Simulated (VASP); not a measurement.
# A VASP study of Tl (LDA): structure first, properties next, part 4 of 4

What structure does Tl take at this level, and what are its properties? The start is a computed cell from the Materials Project.

VASP 6.6.1; LDA; plane waves and PAW (Tl_d).

So far. Step 6 (Density of states (LDA)): The finer mesh and the other smearing move the Fermi level by +0.01 eV from the 8×8×2 run, a small shift, which tests the Fermi level alone. Step 7 (Core levels (LDA)): Atoms of one element give levels within 0.1 eV of each other. The relaxed cell has a = 3.425, c = 10.718 Å (conventional setting).

## Step 8: Zone-centre phonons (LDA)

Zone-centre modes test whether the atoms sit at a minimum within this cell. IBRION = 8 takes the force constants from linear response, which needs tightly converged orbitals.

Input file INCAR:

```
SYSTEM = Tl
PREC = Accurate
ENCUT = 400
EDIFF = 1E-08
NELM = 100
ISMEAR = 1
SIGMA = 0.2
LREAL = .FALSE.
ALGO = Normal
GGA = CA
NBANDS = 32
LORBIT = 11
LWAVE = .FALSE.
LCHARG = .FALSE.
KPAR = 2
IBRION = 8
ISIF = 2
```

Input file POSCAR:

```
Tl
1.0
    3.4249901296      0.0000000000      0.0000000000
   -1.7124950648      2.9661284598      0.0000000000
    0.0000000000      0.0000000000     10.7182604934
Tl
4
Direct
    0.6666666667      0.3333333333      0.7500000000
    0.0000000000      0.0000000000      0.5000000000
    0.3333333333      0.6666666667      0.2500000000
    0.0000000000      0.0000000000      0.0000000000
```

Input file KPOINTS:

```
Automatic mesh
0
Gamma
13 13 4
0 0 0
```

Potentials, in the order of the species: Tl_d (LDA family, release 64).

The run is started by

```bash
mpirun -np 2 vasp_std
```

Output:

```text
[... set-up lines as in an earlier step ...]
 entering main loop
       N       E                     dE             d eps       ncg     rms          rms(c)
DAV:   1     0.254860008024E+03    0.25486E+03   -0.24455E+04  4072   0.125E+03
DAV:   2    -0.617517278337E+01   -0.26104E+03   -0.25731E+03  4528   0.303E+02
DAV:   3    -0.117913323557E+02   -0.56162E+01   -0.55743E+01  4632   0.390E+01
DAV:   4    -0.118280627864E+02   -0.36730E-01   -0.36726E-01  4392   0.340E+00
DAV:   5    -0.118286128469E+02   -0.55006E-03   -0.55006E-03  4680   0.415E-01    0.526E+00
DAV:   6    -0.117041819265E+02    0.12443E+00   -0.23514E-01  4248   0.314E+00    0.362E+00
DAV:   7    -0.116822601409E+02    0.21922E-01   -0.13291E-01  4240   0.230E+00    0.814E-01
DAV:   8    -0.116783201423E+02    0.39400E-02   -0.19441E-02  4280   0.889E-01    0.566E-02
DAV:   9    -0.116783324534E+02   -0.12311E-04   -0.10587E-04  4808   0.682E-02    0.205E-02
DAV:  10    -0.116783330314E+02   -0.57798E-06   -0.16476E-05  4360   0.289E-02    0.125E-02
DAV:  11    -0.116783319026E+02    0.11288E-05   -0.47457E-06  4344   0.152E-02    0.697E-04
DAV:  12    -0.116783318986E+02    0.40127E-08   -0.10989E-07  4704   0.311E-03    0.303E-04
DAV:  13    -0.116783318969E+02    0.16244E-08   -0.44652E-09  2616   0.863E-04
   1 F= -.11678332E+02 E0= -.11677959E+02  d E =-.111809E-02
 Linear response reoptimize wavefunctions to high precision
DAV:   1    -0.116783318969E+02    0.64574E-10   -0.43367E-10  2320   0.237E-04
 Linear response DOF=           4
 Linear response progress:
  Degree of freedom:   1/  4
       N       E                     dE             d eps       ncg     rms          rms(c)
RMM:   1    -0.326346846773E+00   -0.32635E+00   -0.22861E-01 25555   0.332E+00
RMM:   2    -0.327458473613E+00   -0.11116E-02   -0.24024E-03 24502   0.335E-01    0.238E-02
RMM:   3    -0.327245118726E+00    0.21335E-03   -0.51611E-05 28171   0.415E-02    0.124E-02
RMM:   4    -0.327056410681E+00    0.18871E-03   -0.25746E-05 27720   0.214E-02    0.367E-03
RMM:   5    -0.327060915249E+00   -0.45046E-05   -0.14008E-06 27829   0.345E-03    0.245E-03
RMM:   6    -0.327056989672E+00    0.39256E-05    0.83980E-08 27196   0.192E-03    0.219E-04
RMM:   7    -0.327054001967E+00    0.29877E-05    0.33939E-07 28331   0.363E-04    0.969E-05
RMM:   8    -0.327053733665E+00    0.26830E-06   -0.44009E-08 28325   0.882E-05    0.813E-06
RMM:   9    -0.327053674679E+00    0.58985E-07   -0.20970E-08 28692   0.365E-05    0.497E-06
RMM:  10    -0.327053677135E+00   -0.24554E-08   -0.81494E-09 28527   0.291E-05    0.987E-07
 first order change of Fermi-energy  -0.21832E-05
 force on displaced ion       1 direction 1 :  -0.207  -0.000   0.000
 Linear response progress:
  Degree of freedom:   2/  4
       N       E                     dE             d eps       ncg     rms          rms(c)
RMM:   1    -0.377855123604E+00   -0.37786E+00   -0.22149E-01  8018   0.339E+00
RMM:   2    -0.376748536460E+00    0.11066E-02   -0.31693E-03  7462   0.362E-01    0.691E-02
RMM:   3    -0.376558861052E+00    0.18968E-03   -0.10528E-04  8107   0.468E-02    0.367E-02
RMM:   4    -0.376401001080E+00    0.15786E-03   -0.23673E-05  8306   0.194E-02    0.146E-02
RMM:   5    -0.376348415466E+00    0.52586E-04   -0.11016E-06  8166   0.620E-03    0.330E-03
RMM:   6    -0.376358220197E+00   -0.98047E-05    0.30240E-06  7956   0.413E-03    0.393E-04
RMM:   7    -0.376355530609E+00    0.26896E-05   -0.70906E-08  8319   0.599E-04    0.165E-04
RMM:   8    -0.376353246523E+00    0.22841E-05   -0.10435E-07  8281   0.170E-04    0.373E-05
RMM:   9    -0.376353283970E+00   -0.37447E-07   -0.21742E-09  8145   0.695E-05    0.106E-05
RMM:  10    -0.376353170477E+00    0.11349E-06   -0.49237E-08  8577   0.327E-05    0.327E-06
RMM:  11    -0.376353170645E+00   -0.16774E-09   -0.65809E-08  7600   0.232E-05    0.799E-07
 first order change of Fermi-energy   0.66300E-04
 force on displaced ion       1 direction 3 :  -0.000   0.000  -3.002
 Linear response progress:
  Degree of freedom:   3/  4
       N       E                     dE             d eps       ncg     rms          rms(c)
RMM:   1    -0.326448763225E+00   -0.32645E+00   -0.22915E-01 18939   0.326E+00
RMM:   2    -0.327524761613E+00   -0.10760E-02   -0.23717E-03 18191   0.328E-01    0.233E-02
RMM:   3    -0.327308900495E+00    0.21586E-03   -0.50353E-05 20791   0.408E-02    0.119E-02
RMM:   4    -0.327115555892E+00    0.19334E-03   -0.22070E-05 20294   0.213E-02    0.368E-03
RMM:   5    -0.327119463915E+00   -0.39080E-05   -0.92379E-08 20631   0.344E-03    0.251E-03
RMM:   6    -0.327113531951E+00    0.59320E-05   -0.13746E-06 19942   0.192E-03    0.217E-04
RMM:   7    -0.327110457528E+00    0.30744E-05   -0.14156E-08 20843   0.360E-04    0.986E-05
RMM:   8    -0.327110199827E+00    0.25770E-06   -0.12756E-07 20978   0.887E-05    0.813E-06
RMM:   9    -0.327110139527E+00    0.60300E-07   -0.33961E-08 21053   0.352E-05    0.482E-06
RMM:  10    -0.327110140747E+00   -0.12197E-08   -0.24906E-08 21014   0.280E-05    0.951E-07
 first order change of Fermi-energy  -0.89164E-05
 force on displaced ion       2 direction 1 :  -0.246   0.000   0.000
 Linear response progress:
  Degree of freedom:   4/  4
       N       E                     dE             d eps       ncg     rms          rms(c)
RMM:   1    -0.378153174564E+00   -0.37815E+00   -0.22353E-01  8059   0.334E+00
RMM:   2    -0.376852874820E+00    0.13003E-02   -0.30831E-03  7472   0.357E-01    0.700E-02
RMM:   3    -0.376682922027E+00    0.16995E-03   -0.71206E-05  8156   0.461E-02    0.386E-02
RMM:   4    -0.376510251854E+00    0.17267E-03   -0.11211E-05  8271   0.214E-02    0.111E-02
RMM:   5    -0.376483524681E+00    0.26727E-04   -0.12289E-06  8228   0.433E-03    0.296E-03
RMM:   6    -0.376492219985E+00   -0.86953E-05   -0.16355E-06  8000   0.373E-03    0.320E-04
RMM:   7    -0.376488856216E+00    0.33638E-05    0.23326E-07  8371   0.589E-04    0.151E-04
RMM:   8    -0.376486966626E+00    0.18896E-05    0.27404E-08  8374   0.134E-04    0.260E-05
RMM:   9    -0.376487003066E+00   -0.36440E-07   -0.29229E-08  8281   0.532E-05    0.957E-06
RMM:  10    -0.376486909488E+00    0.93578E-07   -0.57649E-09  8564   0.273E-05    0.310E-06
RMM:  11    -0.376486902827E+00    0.66611E-08   -0.36615E-08  7322   0.211E-05    0.110E-06
 first order change of Fermi-energy  -0.88058E-04
 force on displaced ion       2 direction 3 :   0.000   0.000  -2.752
 Linear response finished
```

Elapsed: 5 min, on 2 MPI ranks of Intel Xeon 6975P-C (Granite Rapids), shared host; peak memory 2 GiB.

From OUTCAR (step 8):

```text
   k-points           NKPTS =     63   k-points in BZ     NKDIM =     63   number of bands    NBANDS=     32

   NELECT =      52.0000    total number of electrons

  Total       -0.1886880     -0.1886880      0.1603827      0.0000000      0.0000000      0.0000000
  in kB       -2.7763946     -2.7763946      2.3599047      0.0000000      0.0000000      0.0000000
  external PRESSURE =      -1.0642948 kB  Pullay stress =       0.0000000 kB

 POSITION                                       TOTAL-FORCE (eV/Angst)
 -----------------------------------------------------------------------------------
      1.71250      0.98871      8.03870        -0.000000      0.000000      0.000000
      0.00000      0.00000      5.35913         0.000000      0.000000     -0.000000
     -0.00000      1.97742      2.67957        -0.000000     -0.000000      0.000000
      0.00000      0.00000      0.00000         0.000000      0.000000     -0.000000
 -----------------------------------------------------------------------------------
    total drift:                               -0.000000      0.000000      0.000000

 Eigenvectors and eigenvalues of the dynamical matrix
 ----------------------------------------------------

   1 f  =    2.785113 THz    17.499383 2PiTHz   92.901380 cm-1    11.518298 meV
             X         Y         Z           dx          dy          dz
      1.712495  0.988709  8.038695     0.000000    0.000000   -0.500100
      0.000000  0.000000  5.359130     0.000000    0.000000    0.499900
     -0.000000  1.977419  2.679565     0.000000    0.000000   -0.500100
      0.000000  0.000000  0.000000    -0.000000   -0.000000    0.499900

   2 f  =    1.816674 THz    11.414499 2PiTHz   60.597721 cm-1     7.513156 meV
             X         Y         Z           dx          dy          dz
      1.712495  0.988709  8.038695    -0.000000    0.000000   -0.707107
      0.000000  0.000000  5.359130    -0.000000   -0.000000   -0.000000
     -0.000000  1.977419  2.679565    -0.000000   -0.000000    0.707107
      0.000000  0.000000  0.000000     0.000000   -0.000000   -0.000000

   3 f  =    1.644923 THz    10.335357 2PiTHz   54.868732 cm-1     6.802853 meV
             X         Y         Z           dx          dy          dz
      1.712495  0.988709  8.038695     0.000000    0.000000   -0.000000
      0.000000  0.000000  5.359130     0.000000   -0.000000    0.707107
     -0.000000  1.977419  2.679565     0.000000    0.000000   -0.000000
      0.000000  0.000000  0.000000    -0.000000   -0.000000   -0.707107

   4 f  =    0.744717 THz     4.679194 2PiTHz   24.841078 cm-1     3.079900 meV
             X         Y         Z           dx          dy          dz
      1.712495  0.988709  8.038695    -0.501149    0.000003   -0.000000
      0.000000  0.000000  5.359130     0.498848   -0.000003   -0.000000
     -0.000000  1.977419  2.679565    -0.501149    0.000003   -0.000000
      0.000000  0.000000  0.000000     0.498848   -0.000003   -0.000000

   5 f  =    0.744717 THz     4.679194 2PiTHz   24.841078 cm-1     3.079900 meV
             X         Y         Z           dx          dy          dz
      1.712495  0.988709  8.038695     0.000003    0.501149   -0.000000
      0.000000  0.000000  5.359130    -0.000003   -0.498848   -0.000000
     -0.000000  1.977419  2.679565     0.000003    0.501149   -0.000000
      0.000000  0.000000  0.000000    -0.000003   -0.498848   -0.000000

   6 f  =    0.559598 THz     3.516059 2PiTHz   18.666185 cm-1     2.314311 meV
             X         Y         Z           dx          dy          dz
      1.712495  0.988709  8.038695    -0.000000   -0.000000   -0.000000
      0.000000  0.000000  5.359130    -0.707107   -0.000001   -0.000000
     -0.000000  1.977419  2.679565    -0.000000    0.000000   -0.000000
      0.000000  0.000000  0.000000     0.707107    0.000001   -0.000000

   7 f  =    0.559598 THz     3.516059 2PiTHz   18.666185 cm-1     2.314311 meV
             X         Y         Z           dx          dy          dz
      1.712495  0.988709  8.038695    -0.000000    0.000000    0.000000
      0.000000  0.000000  5.359130     0.000001   -0.707107    0.000000
     -0.000000  1.977419  2.679565     0.000000    0.000000    0.000000
      0.000000  0.000000  0.000000    -0.000001    0.707107    0.000000

   8 f  =    0.465381 THz     2.924073 2PiTHz   15.523429 cm-1     1.924659 meV
             X         Y         Z           dx          dy          dz
      1.712495  0.988709  8.038695    -0.707107   -0.000001    0.000000
      0.000000  0.000000  5.359130     0.000000    0.000000    0.000000
     -0.000000  1.977419  2.679565     0.707107    0.000001   -0.000000
      0.000000  0.000000  0.000000    -0.000000   -0.000000    0.000000

   9 f  =    0.465381 THz     2.924073 2PiTHz   15.523429 cm-1     1.924659 meV
             X         Y         Z           dx          dy          dz
      1.712495  0.988709  8.038695    -0.000001    0.707107    0.000000
      0.000000  0.000000  5.359130    -0.000000   -0.000000   -0.000000
     -0.000000  1.977419  2.679565     0.000001   -0.707107   -0.000000
      0.000000  0.000000  0.000000     0.000000   -0.000000   -0.000000

  10 f/i=    0.000559 THz     0.003514 2PiTHz    0.018656 cm-1     0.002313 meV
             X         Y         Z           dx          dy          dz
      1.712495  0.988709  8.038695    -0.000000    0.000000    0.499900
      0.000000  0.000000  5.359130    -0.000000    0.000000    0.500100
     -0.000000  1.977419  2.679565    -0.000000    0.000000    0.499900
      0.000000  0.000000  0.000000    -0.000000    0.000000    0.500100

  11 f/i=    0.001713 THz     0.010765 2PiTHz    0.057149 cm-1     0.007086 meV
             X         Y         Z           dx          dy          dz
      1.712495  0.988709  8.038695    -0.261748    0.424662   -0.000000
      0.000000  0.000000  5.359130    -0.262955    0.426620   -0.000000
     -0.000000  1.977419  2.679565    -0.261748    0.424662   -0.000000
      0.000000  0.000000  0.000000    -0.262955    0.426620   -0.000000

  12 f/i=    0.001713 THz     0.010765 2PiTHz    0.057149 cm-1     0.007086 meV
             X         Y         Z           dx          dy          dz
      1.712495  0.988709  8.038695     0.424662    0.261748    0.000000
      0.000000  0.000000  5.359130     0.426620    0.262955    0.000000
     -0.000000  1.977419  2.679565     0.424662    0.261748    0.000000
      0.000000  0.000000  0.000000     0.426620    0.262955    0.000000

 ELASTIC MODULI CONTR FROM IONIC RELAXATION (kBar)
 Direction    XX          YY          ZZ          XY          YZ          ZX
 --------------------------------------------------------------------------------
 XX        -167.9090    167.9090     -0.0000     -0.0000      0.0000      0.0000
 YY         167.9090   -167.9090      0.0000      0.0000     -0.0000      0.0000
 ZZ          -0.0000      0.0000     -0.0000     -0.0000      0.0000      0.0000
 XY          -0.0000      0.0000     -0.0000   -167.9090      0.0000      0.0000
 YZ           0.0000     -0.0000      0.0000      0.0000     -0.0000      0.0000
 ZX           0.0000      0.0000      0.0000      0.0000      0.0000      0.0000
 --------------------------------------------------------------------------------

[... 7 parts as in an earlier step ...]

[... 3 further parts left out ...]
```

Energies printed during the response cycles are not total energies of the cell.

Numbers from this step:

| Item | Value |
| --- | --- |
| irreducible k-points | 63 |
| pressure of the cell | -0.1064 GPa |
| largest force of the cell | 0 eV/Å |
| Fermi energy | 6.807 eV |

Modes at Γ:

| mode | frequency (cm⁻¹) | symmetry |
| --- | --- | --- |
| 1 | -0.1 | acoustic |
| 2 | -0.1 | acoustic |
| 3 | 0.0 | acoustic |
| 4 | 15.5 | E2g |
| 5 | 15.5 | E2g |
| 6 | 18.7 | E2u |
| 7 | 18.7 | E2u |
| 8 | 24.8 | E1u |
| 9 | 24.8 | E1u |
| 10 | 54.9 | Bu |
| 11 | 60.6 | Bg |
| 12 | 92.9 | A2u |

Displacements in mode 5 (15.5 cm⁻¹), the largest set to 1:
```
Tl1 -1.00  0.00  0.00
Tl2  0.00  0.00  0.00
Tl3  1.00  0.00  0.00
Tl4  0.00  0.00  0.00
```

Displacements in mode 10 (54.9 cm⁻¹), the largest set to 1:
```
Tl1  0.00  0.00  0.00
Tl2  0.00  0.00  1.00
Tl3  0.00  0.00  0.00
Tl4  0.00  0.00 -1.00
```

The three acoustic modes lie within 0.1 cm⁻¹ of zero, and all others are real. By the characters of their eigenvectors the optical modes sort into (cm⁻¹) Raman active: E2g 16; infrared active: E1u 25, A2u 93; silent: E2u 19, Bu 55, Bg 61. B labels carry no number here, since it depends on the setting of the axes. With a centre of inversion no mode is active in both.

## Step 9: Results

| Item | Value |
| --- | --- |
| relaxed volume | 27.22 Å³/atom |
| relaxed conventional cell a, b, c | 3.425, 3.425, 10.718 Å; angles 90.0, 90.0, 120.0° |
| space group after relaxing, within 0.02 Å | P6_3/mmc (No. 194) |
| band gap | none, a metal |
| DOS at the Fermi level | 2.27 states/eV/cell |
| shallowest level of the frozen cores | Tl1 5p, 71.6 eV deep |
| highest zone-centre mode | 92.9 cm⁻¹ |

In words: With LDA, Tl relaxes to 27.22 Å³/atom in space group P6_3/mmc (held by the symmetry of the run) and comes out as a metal. Band structure (LDA): Of the bands kept, 5 cross the Fermi level on this path. Zone-centre phonons (LDA): The highest mode in this list at Γ lies at 92.9 cm⁻¹. Spin-orbit coupling is left out, and with elements this heavy it would split and shift bands near the Fermi level. The k-sampling is coarse for a metal, so the Fermi level, pressures and the shape of the cell carry errors. Modes at Γ alone can't show that the crystal is stable at other wave vectors. No search among competing phases was made. All values are for a static lattice at zero temperature.

[Lines on the potential files, build, host, timing and source positions are cut from VASP's logs without a mark.]

[Logs are printed without paths, hosts, clocks, repeated set-up lines and the standing remarks that a program may print on its own settings, such as how far it seeks lower states.]

[Hosts, paths, dates, database ids (printed as entryN), source tags and the programs' standing remarks are cut or masked in the printed files.]

[A measured line is paired with the nearest computed mode of its activity, which favours agreement.]

[In band tables of VASP the shares of atoms and orbitals are scaled to a sum of 1 inside the atoms' spheres.]
